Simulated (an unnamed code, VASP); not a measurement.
# Cross-check of SnTe between VASP and the unnamed code, part 2 of 2

Wanted: the spread between two codes on one cell, functional and k mesh. The cell is taken from a series of runs on this material, whose earlier steps may have relaxed, scaled, displaced or heated it; both programs get it as it stands.

VASP 6.6.1 and the unnamed code.

So far. Step 5 (unnamed code: single point, PBEsol, pair 2): The run ends at a pressure of -0.68 GPa, with forces up to 0.89 eV/Å.

## 6. VASP: single point, PBEsol, pair 2

Level of this step: PBEsol; plane waves and PAW (Sn_d, Te) (VASP).

The same cell, functional, mesh and smearing now go to VASP, with its own data sets.

Input file INCAR:

```
SYSTEM = SnTe
PREC = Accurate
ENCUT = 500
EDIFF = 1E-06
NELM = 120
ISMEAR = 1
SIGMA = 0.2
LREAL = .FALSE.
ALGO = Normal
GGA = PS
NBANDS = 26
LORBIT = 11
LWAVE = .FALSE.
LCHARG = .FALSE.
ISIF = 2
LASPH = .TRUE.
GGA_COMPAT = .FALSE.
EFERMI = MIDGAP
KPAR = 2
```

Input file POSCAR:

```
SnTe
1.0
    0.0000000000     -3.5416960247     -3.5416960247
    0.0000000000      3.5416960247     -3.5416960247
    7.0833920494      0.0000000000      0.0000000000
Sn Te
2 2
Direct
    0.4548500477      0.5000000000      0.5000000000
    0.0451499523      0.0000000000      0.0000000000
    0.8802087854      0.5000000000      0.2500000000
    0.6197912146      0.0000000000      0.7500000000
```

Input file KPOINTS:

```
Automatic mesh
0
Gamma
8 8 6
0 0 0
```

The projector-augmented-wave data sets are Sn_d and Te (PBE family, release 64).

Command:

```
$ mpirun -np 2 vasp_std
```

Numbers of over 12 decimals in the logs are rounded to 6 here.

Output:

```text
[banner, memory and clock lines left out]
running    2 mpi-ranks, on    1 nodes
[...]
[... a notice as in an earlier step ...]

 LDA part: xc-table for (Slater+PW92), standard interpolation
 POSCAR, INCAR and KPOINTS ok, starting setup
[...]
entering main loop
       N       E                     dE             d eps       ncg     rms          rms(c)
DAV:   1     0.308262035553E+03    0.30826E+03   -0.17531E+04  5208   0.163E+03
DAV:   2     0.237547072297E+02   -0.28451E+03   -0.27975E+03  5338   0.377E+02
DAV:   3    -0.137825022176E+02   -0.37537E+02   -0.36801E+02  6610   0.142E+02
DAV:   4    -0.154140286999E+02   -0.16315E+01   -0.16276E+01  5874   0.309E+01
[...]
DAV:  12    -0.151662298619E+02   -0.25277E-04   -0.78679E-05  5750   0.411E-02    0.559E-03
DAV:  13    -0.151662320453E+02   -0.21834E-05   -0.68995E-06  5120   0.162E-02    0.603E-03
DAV:  14    -0.151662327009E+02   -0.65565E-06   -0.99545E-07  3844   0.496E-03
   1 F= -.15166233E+02 E0= -.15168755E+02  d E =0.756563E-02
```

OUTCAR, selected parts (step 6):

```text
  Total       -0.0549209     -1.0901092     -1.0901092      0.0000000      1.2704826      0.0000000
  in kB       -0.4951700     -9.8284888     -9.8284888      0.0000000     11.4547463      0.0000000
  external PRESSURE =      -6.7173825 kB  Pullay stress =       0.0000000 kB

 POSITION                                       TOTAL-FORCE (eV/Angst)
 -----------------------------------------------------------------------------------
      3.54170      0.15991     -3.38179         0.665568      0.287234      0.287234
      0.00000     -0.15991     -0.15991         0.665568     -0.287234     -0.287234
      1.77085     -1.34658     -4.88828        -0.665568     -0.432372     -0.432372
      5.31254     -2.19511     -2.19511        -0.665568      0.432372      0.432372
 -----------------------------------------------------------------------------------
    total drift:                                0.000434      0.000000     -0.000000

  FREE ENERGIE OF THE ION-ELECTRON SYSTEM (eV)
  ---------------------------------------------------
  free  energy   TOTEN  =       -15.1662327009 eV

  energy  without entropy=      -15.1737983297  energy(sigma->0) =      -15.16875458

[... 3 further parts left out ...]
[key lines of the parts left out:]
E-fermi :   3.1238
```

The run ends at a pressure of -0.67 GPa, with forces up to 0.90 eV/Å.

## 7. Side by side

What differs besides the data sets and the points named for the pairs above, as far as they apply: the data sets hold 60 valence electrons in the unnamed code (on its PAW soft_1 files) and 40 in VASP; the cutoff is 420 eV in the unnamed code and 500 eV in VASP. Total energies have different zeros and are not compared.

Compared:

| quantity | unnamed code | VASP | difference |
| --- | --- | --- | --- |
| pressure (GPa) | -0.68 | -0.67 | -0.01 |
| gap on the k mesh (eV) | 0.405 | 0.392 | +0.013 |

Forces (eV/Å; atoms numbered as in POSCAR):

| atom | unnamed code x, y, z | VASP x, y, z |
| --- | --- | --- |
| Sn1 | 0.659, 0.276, 0.276 | 0.666, 0.287, 0.287 |
| Sn2 | 0.659, -0.276, -0.276 | 0.666, -0.287, -0.287 |
| Te3 | -0.659, -0.425, -0.425 | -0.666, -0.432, -0.432 |
| Te4 | -0.659, 0.425, 0.425 | -0.666, 0.432, 0.432 |

The forces differ by 8.5 meV/Å r.m.s., which is 1.7 % of the r.m.s. force of 0.487 eV/Å (both taken over all components). A gap on the mesh is an upper bound, since the band edges may lie between its points.

## 8. The unnamed code: single point, PBEsol, pair 3

With cell and atoms fixed, the geometry can't cause a difference; cores, projectors, grids and the points listed under the comparison can.

The cell is taken from a series of runs on this material, whose earlier steps may have relaxed, scaled, displaced or heated it; both programs get it as it stands.

Input file input.yaml:

```yaml
crystal:
  lattice:
    - [0.0, -3.5416960247, -3.5416960247]
    - [0.0, 3.5416960247, -3.5416960247]
    - [7.0833920494, 0.0, 0.0]
  atoms:
    - { symbol: Sn, position: [0.5184798783, 0.4845617594, 0.5] }
    - { symbol: Sn, position: [-0.0184798783, 0.0154382406, 0.0] }
    - { symbol: Te, position: [0.0490305516, 0.5409605216, 0.25] }
    - { symbol: Te, position: [0.4509694484, -0.0409605216, 0.75] }
kpoints:
  mp_grid: { grid: [8, 8, 6] }
hamiltonian:
  xc: pbesol
  pseudopotentials: { kind: paw, paw: { folder: soft_1 }, xc_functional: pbe }
scf:
  occupations: { method: methfessel_paxton, width: 0.2 }
output:
  forces: true
  stress: true
  eigenvalues: true
  write_density: true
  write_potential: true
  elf: true
  volumetric_format: npy
```

Command:

```
$ dft run input.yaml --threads 4 --pin off --max-ram 10240MiB --backend cpu --events-out ev --progress --plain --runs-dir out
```

Output:

```text
[...]
Crystal: 4 atoms, lattice volume = 177.703 Å³
Basis set: ecut = 420 eV, 3531 PW (Γ), exchange–correlation on 72×72×96 points (8 copies of the dense FFT grid, shifted against one another)
Bands: 36, of which v1, the nominal top of the filled ones, is band 30 counted from 1 (29 counted from 0)
Symmetry: 2 space group operations
[...]
k-points: 136 of 384 (time reversal used)
[...]
k-point 0: bands = [... 26 lower, 3.4021, 3.4939, 3.5555, 4.5400, 5.4450, 6.3628, 6.3902, 6.7197, ... 2 higher]
  k-point 1: bands = [... 26 lower, 3.2799, 3.3446, 3.7659, 4.5815, 5.4699, 6.2068, 6.5851, 6.9392, ... 2 higher]
  k-point 2: bands = [... 26 lower, 2.9867, 3.0289, 4.1991, 4.6281, 5.5469, 5.9092, 7.1152, 7.4302, ... 2 higher]
  k-point 135: bands = [... 26 lower, 1.9719, 1.9719, 5.3839, 5.3839, 6.8273, 6.8273, 7.7628, 7.7628, ... 2 higher]
[key lines of the parts left out:]
SCF converged after 10 iterations
Free energy (F): -25702.619487 eV
Fermi energy:    5.426471 eV
P = ⅓ Tr σ = -0.3069 GPa (-3.069 kbar)
```

Wall time 15 s (4 threads of Intel Xeon 6975P-C (Granite Rapids), shared host); peak memory 0.89 GiB.

The run ends at a pressure of -0.31 GPa, with forces up to 0.13 eV/Å.

## 9. VASP: single point, PBEsol, pair 3

The same cell, functional, mesh and smearing now go to VASP, with its own data sets.

INCAR, as its differences from that of step 6:

```diff
@@ -17,3 +17,2 @@
 GGA_COMPAT = .FALSE.
-EFERMI = MIDGAP
 KPAR = 2
```

Input file POSCAR:

```
SnTe
1.0
    0.0000000000     -3.5416960247     -3.5416960247
    0.0000000000      3.5416960247     -3.5416960247
    7.0833920494      0.0000000000      0.0000000000
Sn Te
2 2
Direct
    0.5184798783      0.4845617594      0.5000000000
    0.9815201217      0.0154382406      0.0000000000
    0.0490305516      0.5409605216      0.2500000000
    0.4509694484      0.9590394784      0.7500000000
```

KPOINTS is that of step 6.

Command:

```
$ mpirun -np 2 vasp_std
```

Output:

```text
[... set-up lines as in an earlier step ...]
 entering main loop
       N       E                     dE             d eps       ncg     rms          rms(c)
DAV:   1     0.309314270186E+03    0.30931E+03   -0.17864E+04  7072   0.158E+03
DAV:   2     0.243751553494E+02   -0.28494E+03   -0.28017E+03  7252   0.376E+02
DAV:   3    -0.137342800214E+02   -0.38109E+02   -0.37313E+02  8984   0.143E+02
DAV:   4    -0.154797777115E+02   -0.17455E+01   -0.17393E+01  7796   0.313E+01
[...]
DAV:  12    -0.152810006091E+02   -0.20930E-04   -0.46103E-05  7028   0.322E-02    0.656E-03
DAV:  13    -0.152810030938E+02   -0.24847E-05   -0.42762E-06  6700   0.115E-02    0.734E-03
DAV:  14    -0.152810038172E+02   -0.72340E-06   -0.85820E-07  5194   0.611E-03
   1 F= -.15281004E+02 E0= -.15282768E+02  d E =0.529404E-02
```

Hardware: 2 MPI ranks of Intel Xeon Platinum 8488C (Sapphire Rapids), shared host.

From OUTCAR (step 9):

```text
  Total       -0.1391150     -0.6934304     -0.1704481      0.0000000      0.0937513      0.0000000
  in kB       -1.2542692     -6.2520097     -1.5367705      0.0000000      0.8452670      0.0000000
  external PRESSURE =      -3.0143498 kB  Pullay stress =       0.0000000 kB

 POSITION                                       TOTAL-FORCE (eV/Angst)
 -----------------------------------------------------------------------------------
      3.54170     -0.12013     -3.55247         0.037880     -0.133432     -0.013684
      0.00000     -3.42157     -3.53092         0.037880      0.133432      0.013684
      1.77085      1.74227     -2.08957        -0.037880      0.004888      0.032615
      5.31254      1.79943     -4.99382        -0.037880     -0.004888     -0.032615
 -----------------------------------------------------------------------------------
    total drift:                               -0.000022     -0.000000     -0.000000

  FREE ENERGIE OF THE ION-ELECTRON SYSTEM (eV)
  ---------------------------------------------------
  free  energy   TOTEN  =       -15.2810038172 eV

  energy  without entropy=      -15.2862978591  energy(sigma->0) =      -15.28276850

[... 1 part as in an earlier step ...]

[... 2 further parts left out ...]
[key lines of the parts left out:]
E-fermi :   3.4934
```

The run ends at a pressure of -0.30 GPa, with forces up to 0.14 eV/Å.

## 10. Side by side

What differs besides the data sets and the points named for the pairs above, as far as they apply: the data sets hold 60 valence electrons in the unnamed code (on its PAW soft_1 files) and 40 in VASP. Total energies have different zeros and are not compared.

The two programs side by side:

| quantity | unnamed code | VASP | difference |
| --- | --- | --- | --- |
| pressure (GPa) | -0.31 | -0.30 | -0.01 |

Forces (eV/Å; atoms numbered as in POSCAR):

| atom | unnamed code x, y, z | VASP x, y, z |
| --- | --- | --- |
| Sn1 | 0.038, -0.125, -0.012 | 0.038, -0.133, -0.014 |
| Sn2 | 0.038, 0.125, 0.012 | 0.038, 0.133, 0.014 |
| Te3 | -0.038, 0.004, 0.027 | -0.038, 0.005, 0.033 |
| Te4 | -0.038, -0.004, -0.027 | -0.038, -0.005, -0.033 |

The forces differ by 4.3 meV/Å r.m.s., which is 7.2 % of the r.m.s. force of 0.060 eV/Å (both taken over all components).

## 11. Outcome

| Property | Result |
| --- | --- |
| r.m.s. force difference (single point, PBEsol, pair 1) | 1.3 % of the r.m.s. force |
| r.m.s. force difference (single point, PBEsol, pair 2) | 1.7 % of the r.m.s. force |
| r.m.s. force difference (single point, PBEsol, pair 3) | 4.3 meV/Å |

What this shows: The r.m.s. force difference is 1.7 % of the r.m.s. force (single point, PBEsol, pair 2), within the 3 % picked in this series as the mark of a large difference. The data sets hold unlike numbers of valence electrons (60 in the unnamed code and 56 in VASP and 60 in the unnamed code and 40 in VASP), so part of the differences may come from the potentials. VASP's data sets differ among the pairs, so a change from pair to pair isn't the functional's or the coupling's alone. What causes the difference of the single point, PBEsol, pair 1 pair stays open here. 4 further pairs of this series are not shown here. Such differences can come from data sets, numerical settings and the points named under the comparisons, not from the functional's error against experiment.

[Lines on the potential files, build, host, timing and source positions are cut from VASP's logs without a mark.]

[Logs are printed without paths, hosts, clocks, repeated set-up lines and the standing remarks that a program may print on its own settings, such as how far it seeks lower states.]

[Hosts, paths, dates, database ids (printed as entryN), source tags and the programs' standing remarks are cut or masked in the printed files.]

[VASP runs that did not converge can be left out without a line of their own.]
